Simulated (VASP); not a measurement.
LaAs, 2 atoms in the cell. The typed cell holds 2 atoms: a = 4.349 Å, b = 4.349 Å, c = 4.349 Å, α = 60.00°, β = 60.00°, γ = 60.00°.  The cell isn't the ideal one: grid = ENCUT=900 k=9x9x9 ISMEAR=0 SIGMA=0.02 PREC=Accurate EDIFF=1e-08 LREAL=False ADDGRID=False LASPH=True; atoms moved at random, drawn with an rms of 0.1 Å.

* Program: VASP 6.6.1
* Task: single point
* Functional: PBEsol
* Potentials or basis: VASP PAW PBE potentials, release 64 (La, As)
* Cutoff: 900 eV
* k mesh: 9 × 9 × 9
* Occupations: gaussian, width 0.02 eV
* Spin: no spin polarisation
* Further INCAR settings: ADDGRID = False; ALGO = Normal; EDIFF = 1e-08; NBANDS = 15

Potentials or basis: VASP PAW PBE potentials, release 64 (La, As).

Launch:

```bash
$ cat potpaw_PBE.64/La/POTCAR potpaw_PBE.64/As/POTCAR > POTCAR
$ mpirun -np 1 vasp_std > vasp.out
```

Hardware: 1 thread of Intel(R) Xeon(R) Platinum 8259CL CPU @ 2.50GHz (Skylake/Cascade Lake), on a shared host.

Estimate the wall time of this run.

Wall time 20 min on 1 thread of Intel(R) Xeon(R) Platinum 8259CL CPU @ 2.50GHz (Skylake/Cascade Lake) (shared host), peak memory 1.1 GiB. Counts: scf iterations 22, k points 365.
